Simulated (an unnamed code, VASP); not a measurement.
**ZrO2 in two plane-wave programs**

Wanted: the spread between two codes on one cell, functional and k mesh. The cell is taken from a series of runs on this material, whose earlier steps may have relaxed, scaled, displaced or heated it; both programs get it as it stands.

Method: plane waves, with VASP 6.6.1 beside it; PBE with D3(BJ), in the unnamed code.

## Step 1: The starting structure

It takes space group P2_1/c (No. 14, monoclinic). The conventional cell has a = 5.149 Å, b = 5.202 Å, c = 5.323 Å, α = 90.00°, β = 99.16°, γ = 90.00°. Nearest to Zr lie 7 O at 2.05 to 2.27 Å. Nearest to O lie 4 Zr at 2.15 to 2.27 Å. O has 3 Zr at 2.05 to 2.16 Å nearest. Farther neighbours and most contacts between anions are not listed.

## Step 2: VASP: relaxation of cell and atoms, PBE with D3(BJ)

The relaxed volume is the usual yardstick between codes: in a stiff, nearly cubic crystal its relative difference is about their pressure difference at one cell divided by the bulk modulus.

Lines of VASP's logs that name or quote its potential files are left out.

INCAR reads:

```
SYSTEM = ZrO2
PREC = Accurate
ENCUT = 600
EDIFF = 1E-07
NELM = 120
ISMEAR = 0
SIGMA = 0.02
LREAL = .FALSE.
ALGO = Normal
GGA = PE
IVDW = 12
NBANDS = 60
LASPH = .TRUE.
LORBIT = 11
LWAVE = .FALSE.
LCHARG = .FALSE.
ISIF = 3
IBRION = 2
NSW = 80
EDIFFG = -0.005
GGA_COMPAT = .FALSE.
NELMIN = 4
EFERMI = MIDGAP
KPAR = 2
```

POSCAR reads:

```
ZrO2
1.0
    5.1487000000      0.0000000000      0.0000000000
    0.0000000000      5.2023000000      0.0000000000
   -0.8477620000      0.0000000000      5.2551590000
Zr O
4 8
Direct
    0.2762000545      0.0396999404      0.2089999560
    0.7237999298      0.5396999404      0.2909999488
    0.7237999298      0.9603000596      0.7909999488
    0.2762000545      0.4603000596      0.7089999560
    0.4490000348      0.7559000827      0.4791999157
    0.5509999496      0.2559000827      0.0207999891
    0.5509999496      0.2440999173      0.5207999891
    0.4490000348      0.7440999173      0.9791999157
    0.0694000292      0.3314999135      0.3462999407
    0.9305999551      0.8314999135      0.1536999641
    0.9305999551      0.6685000865      0.6536999641
    0.0694000292      0.1685000865      0.8462999407
```

KPOINTS reads:

```
Automatic mesh
0
Gamma
4 4 4
0 0 0
```

Potentials, in the order of the species: Zr_sv and O (PBE family, release 64).

On the command line:

```sh
mpirun -np 2 vasp_std
```

Numbers of over 12 decimals in the logs are rounded to 6 here.

The program printed:

```text
[banner, memory and clock lines left out]
running    2 mpi-ranks, on    1 nodes
 distrk:  each k-point on    1 cores,    2 groups
 distr:  one band on    1 cores,    1 groups

 POSCAR found type information on POSCAR ZrO
 POSCAR found :  2 types and      12 ions
 LDA part: xc-table for (Slater+PW92), standard interpolation
 POSCAR, INCAR and KPOINTS ok, starting setup
 FFT: planning ... GRIDC
 FFT: planning ... GRID_SOFT
 FFT: planning ... GRID
 WAVECAR not read
 entering main loop
       N       E                     dE             d eps       ncg     rms          rms(c)
DAV:   1     0.103520540666E+04    0.10352E+04   -0.58354E+04  3600   0.182E+03
DAV:   2    -0.474320988613E+02   -0.10826E+04   -0.10389E+04  4300   0.488E+02
DAV:   3    -0.132776416554E+03   -0.85344E+02   -0.84849E+02  4792   0.132E+02
DAV:   4    -0.138693040750E+03   -0.59166E+01   -0.59107E+01  5816   0.276E+01
DAV:   5    -0.138945681030E+03   -0.25264E+00   -0.25262E+00  4692   0.434E+00    0.525E+01
DAV:   6    -0.114932109260E+03    0.24014E+02   -0.12494E+02  4628   0.505E+01    0.218E+01
DAV:   7    -0.115099121955E+03   -0.16701E+00   -0.88501E+00  5024   0.120E+01    0.130E+01
DAV:   8    -0.115080199357E+03    0.18923E-01   -0.95485E-01  4256   0.490E+00    0.129E+00
DAV:   9    -0.115068926844E+03    0.11273E-01   -0.21184E-01  4528   0.176E+00    0.844E-01
DAV:  10    -0.115071184445E+03   -0.22576E-02   -0.33617E-02  4408   0.102E+00    0.420E-01
DAV:  11    -0.115071796408E+03   -0.61196E-03   -0.31508E-03  4496   0.291E-01    0.613E-02
DAV:  12    -0.115071869703E+03   -0.73295E-04   -0.60240E-04  4220   0.112E-01    0.826E-02
DAV:  13    -0.115071853434E+03    0.16268E-04   -0.27827E-04  4168   0.806E-02    0.267E-02
DAV:  14    -0.115071853476E+03   -0.42195E-07   -0.31112E-05  4648   0.286E-02    0.988E-03
DAV:  15    -0.115071854618E+03   -0.11413E-05   -0.22754E-06  4608   0.764E-03    0.226E-03
DAV:  16    -0.115071854670E+03   -0.52834E-07   -0.54830E-07  3624   0.333E-03
   1 F= -.11807607E+03 E0= -.11807607E+03  d E =-.118076E+03
[... from here on, the cycles between the ionic steps are left out ...]
   2 F= -.11807726E+03 E0= -.11807726E+03  d E =-.119321E-02
   3 F= -.11808386E+03 E0= -.11808386E+03  d E =-.779731E-02
  19 F= -.11809032E+03 E0= -.11809032E+03  d E =-.287103E-03
  20 F= -.11809036E+03 E0= -.11809036E+03  d E =-.398045E-04
  21 F= -.11809047E+03 E0= -.11809047E+03  d E =-.150311E-03
  22 F= -.11809065E+03 E0= -.11809065E+03  d E =-.329431E-03
  23 F= -.11809084E+03 E0= -.11809084E+03  d E =-.523258E-03
  24 F= -.11809101E+03 E0= -.11809101E+03  d E =-.170402E-03
  25 F= -.11809108E+03 E0= -.11809108E+03  d E =-.238718E-03
  26 F= -.11809117E+03 E0= -.11809117E+03  d E =-.919286E-04
  27 F= -.11809124E+03 E0= -.11809124E+03  d E =-.157085E-03
 curvature:  -7.59 expect dE=-0.905E-03 dE for cont linesearch -0.329E-07
 trial: gam= 0.39432 g(F)=  0.922E-04 g(S)=  0.270E-04 ort = 0.257E-05 (trialstep = 0.865E+00)
 search vector abs. value=  0.358E-03
 bond charge predicted
       N       E                     dE             d eps       ncg     rms          rms(c)
DAV:   1    -0.115101062070E+03   -0.97591E-03   -0.70752E-02  3600   0.123E+00    0.100E-01
DAV:   2    -0.115101122954E+03   -0.60884E-04   -0.12362E-03  4232   0.160E-01    0.473E-02
DAV:   3    -0.115101106476E+03    0.16478E-04   -0.78282E-05  4984   0.432E-02    0.105E-02
DAV:   4    -0.115101104990E+03    0.14867E-05   -0.12715E-05  5056   0.149E-02    0.651E-03
DAV:   5    -0.115101104248E+03    0.74186E-06   -0.12139E-06  4784   0.409E-03    0.352E-03
DAV:   6    -0.115101103298E+03    0.94986E-06   -0.52911E-07  3312   0.344E-03    0.997E-04
DAV:   7    -0.115101103044E+03    0.25417E-06   -0.98919E-08  2156   0.160E-03    0.389E-04
DAV:   8    -0.115101103006E+03    0.37720E-07   -0.61007E-08  2132   0.115E-03
  28 F= -.11809129E+03 E0= -.11809129E+03  d E =-.537368E-04
 trial-energy change:   -0.000054  1 .order   -0.000054   -0.000104   -0.000004
 step:   0.9042(harm=  0.9031)  dis= 0.00126  next Energy=  -118.091290 (dE=-0.538E-04)
 reached required accuracy - stopping structural energy minimisation
```

OUTCAR, selected parts (step 2):

```text
ion  position               nearest neighbor table
   1  0.276  0.040  0.209-   9 2.05  10 2.06   5 2.15  12 2.16   6 2.17   8 2.24   7 2.27   3 3.35
                             4 3.45   4 3.45   2 3.46   2 3.46   3 3.47   3 3.58
   2  0.724  0.540  0.291-  10 2.05   9 2.06   6 2.15  11 2.16   5 2.17   7 2.24   8 2.27   4 3.35
                             3 3.45   3 3.45   1 3.46   1 3.46   4 3.47   4 3.58
   3  0.724  0.960  0.791-  11 2.05  12 2.06   7 2.15  10 2.16   8 2.17   6 2.24   5 2.27   1 3.35
                             2 3.45   2 3.45   4 3.46   4 3.46   1 3.47   1 3.58
   4  0.276  0.460  0.709-  12 2.05  11 2.06   8 2.15   9 2.16   7 2.17   5 2.24   6 2.27   2 3.35
                             1 3.45   1 3.45   3 3.46   3 3.46   2 3.47   2 3.58
   5  0.449  0.756  0.479-   1 2.15   2 2.17   4 2.24   3 2.27
   6  0.551  0.256  0.021-   2 2.15   1 2.17   3 2.24   4 2.27
   7  0.551  0.244  0.521-   3 2.15   4 2.17   2 2.24   1 2.27
   8  0.449  0.744  0.979-   4 2.15   3 2.17   1 2.24   2 2.27
   9  0.069  0.331  0.346-   1 2.05   2 2.06   4 2.16
  10  0.931  0.831  0.154-   2 2.05   1 2.06   3 2.16
  11  0.931  0.669  0.654-   3 2.05   4 2.06   2 2.16
  12  0.069  0.169  0.846-   4 2.05   3 2.06   1 2.16

  LATTYP: Found a simple monoclinic cell.
 ALAT       =     5.1487000000
 B/A-ratio  =     1.0104103949
 C/A-ratio  =     1.0338726812
 COS(beta)  =    -0.1592609488

 Subroutine GETGRP returns: Found  4 space group operations
 (whereof  2 operations were pure point group operations)

The static configuration has the point symmetry S_2 .
 The point group associated with its full space group is C_2h.

 Found     30 irreducible k-points:

   k-points           NKPTS =     30   k-points in BZ     NKDIM =     30   number of bands    NBANDS=     60

   dimension x,y,z NGX =    42 NGY =   42 NGZ =   48
   dimension x,y,z NGXF=    84 NGYF=   84 NGZF=   96

   ENCUT  =  600.0 eV  44.10 Ry    6.64 a.u.  10.28 10.39 10.63*2*pi/ulx,y,z

   NELECT =      96.0000    total number of electrons

 k-points in reciprocal lattice and weights: Automatic mesh
   0.00000000  0.00000000  0.00000000       0.016
   0.25000000  0.00000000  0.00000000       0.031
   0.50000000  0.00000000  0.00000000       0.016
   0.00000000  0.25000000  0.00000000       0.031
   0.25000000  0.25000000  0.00000000       0.062
   0.50000000  0.25000000  0.00000000       0.031
   0.00000000  0.50000000  0.00000000       0.016
   0.25000000  0.50000000  0.00000000       0.031
   0.50000000  0.50000000  0.00000000       0.016
[...]
0.25000000  0.50000000  0.50000000       0.031
   0.50000000  0.50000000  0.50000000       0.016

 Edisp (eV)   -2.99115

 average (electrostatic) potential at core
       1 -76.6386       2 -76.6386       3 -76.6386       4 -76.6386       5 -67.8716
       6 -67.8716       7 -67.8716       8 -67.8716       9 -67.5063      10 -67.5063
      11 -67.5063      12 -67.5063

 E-fermi :   7.6427

 k-point     1 :       0.0000    0.0000    0.0000
  band No.  band energies     occupation
    ...
     44       5.0151      2.00000
     45       5.1892      2.00000
     46       5.3509      2.00000
     47       5.6448      2.00000
     48       5.8288      2.00000
     49       9.8200      0.00000
     50      10.2203      0.00000
     51      10.5099      0.00000
     52      10.7635      0.00000
     53      10.7990      0.00000
    ...

 k-point     2 :       0.2500    0.0000    0.0000
  band No.  band energies     occupation
    ...
     44       5.0210      2.00000
     45       5.1608      2.00000
     46       5.2628      2.00000
     47       5.3609      2.00000
     48       5.7909      2.00000
     49       9.8016      0.00000
     50      10.0810      0.00000
     51      10.4048      0.00000
     52      10.6044      0.00000
     53      11.1097      0.00000
    ...

 k-point     3 :       0.5000    0.0000    0.0000
  band No.  band energies     occupation
    ...
     44       4.9505      2.00000
     45       5.1536      2.00000
     46       5.2460      2.00000
     47       5.4546      2.00000
     48       5.7495      2.00000
     49       9.4567      0.00000
     50      10.3752      0.00000
     51      10.5095      0.00000
     52      10.6062      0.00000
     53      10.9892      0.00000
    ...

 Edisp (eV)   -2.99019

  Total      -0.03817    -0.03736    -0.05715     0.00000     0.00000    -0.02025
  in kB      -0.43248    -0.42328    -0.64745     0.00000     0.00000    -0.22939
  external pressure =       -0.50 kB  Pullay stress =        0.00 kB

  energy-cutoff  :      600.00
  volume of cell :      141.42
      direct lattice vectors                 reciprocal lattice vectors
     5.146488351  0.000000000 -0.009318523     0.194364706  0.000000000  0.031732191
     0.000000000  5.236646962  0.000000000     0.000000000  0.190961890  0.000000000
    -0.856936982  0.000000000  5.248874952     0.000345063  0.000000000  0.190573353

 POSITION                                       TOTAL-FORCE (eV/Angst)
 -----------------------------------------------------------------------------------
      1.24449      0.22308      1.09875         0.001048     -0.001588     -0.002135
      3.47353      2.84140      1.51636        -0.001048     -0.001588      0.002135
      3.04506      5.01357      4.14080        -0.001048      0.001588      0.002135
      0.81602      2.39525      3.72319         0.001048      0.001588     -0.002135
      1.89535      3.96935      2.51133        -0.002937     -0.000990      0.000007
      2.82267      1.35103      0.10379         0.002937     -0.000990     -0.000007
      2.39420      1.26729      2.72823         0.002937      0.000990     -0.000007
      1.46688      3.88562      5.13577        -0.002937      0.000990      0.000007
      0.07408      1.76916      1.78332         0.001691     -0.002594     -0.003488
      4.64394      4.38748      0.83180        -0.001691     -0.002594      0.003488
      4.21547      3.46749      3.45624        -0.001691      0.002594      0.003488
     -0.35438      0.84916      4.40776         0.001691      0.002594     -0.003488
 -----------------------------------------------------------------------------------
    total drift:                                0.000260     -0.000000      0.001966

  FREE ENERGIE OF THE ION-ELECTRON SYSTEM (eV)
  ---------------------------------------------------
  free  energy   TOTEN  =      -118.0912900859 eV

  energy  without entropy=     -118.0912900859  energy(sigma->0) =     -118.09129009

 reached required accuracy - stopping structural energy minimisation

 total charge
# of ion       s       p       d       tot
------------------------------------------
    1        2.180   6.060   1.392   9.632
    2        2.180   6.060   1.392   9.632
    3        2.180   6.060   1.392   9.632
    4        2.180   6.060   1.392   9.632
    5        1.557   3.528   0.000   5.085
    6        1.557   3.528   0.000   5.085
    7        1.557   3.528   0.000   5.085
    8        1.557   3.528   0.000   5.085
    9        1.563   3.531   0.000   5.094
   10        1.563   3.531   0.000   5.094
   11        1.563   3.531   0.000   5.094
   12        1.563   3.531   0.000   5.094
--------------------------------------------------
tot         21.203  52.477   5.567  79.246

[... 3 further parts left out ...]
```

CONTCAR:

```
ZrO2
   1.00000000000000
     5.1464883506763472    0.0000000000000000   -0.0093185226660151
     0.0000000000000000    5.2366469616523439    0.0000000000000000
    -0.8569369824835215    0.0000000000000000    5.2488749518245461
  Zr              O
     4     8
Direct
     0.2767507238846751    0.0425992520884587    0.2098226541549759
     0.7232492604153290    0.5425992520884585    0.2901772506450233
     0.7232492604153290    0.9574007479115415    0.7901772506450230
     0.2767507238846751    0.4574007479115413    0.7098226541549763
     0.4480792287787641    0.7579950046105739    0.4792465591605039
     0.5519207556212347    0.2579950046105741    0.0207533456394955
     0.5519207556212347    0.2420049953894260    0.5207533456394957
     0.4480792287787641    0.7420049953894261    0.9792465591605035
     0.0709880104322637    0.3378422262458908    0.3398787210037921
     0.9290119738677333    0.8378422262458907    0.1601211837962073
     0.9290119738677333    0.6621577737541093    0.6601211837962071
     0.0709880104322637    0.1621577737541094    0.8398787210037921
```

(Continued in part 2 of 2.)

[Lines on the potential files, build, host, timing and source positions are cut from VASP's logs without a mark.]

[Logs are printed without paths, hosts, clocks, repeated set-up lines and the standing remarks that a program may print on its own settings, such as how far it seeks lower states.]

[Hosts, paths, dates, database ids (printed as entryN), source tags and the programs' standing remarks are cut or masked in the printed files.]

[VASP runs that did not converge can be left out without a line of their own.]
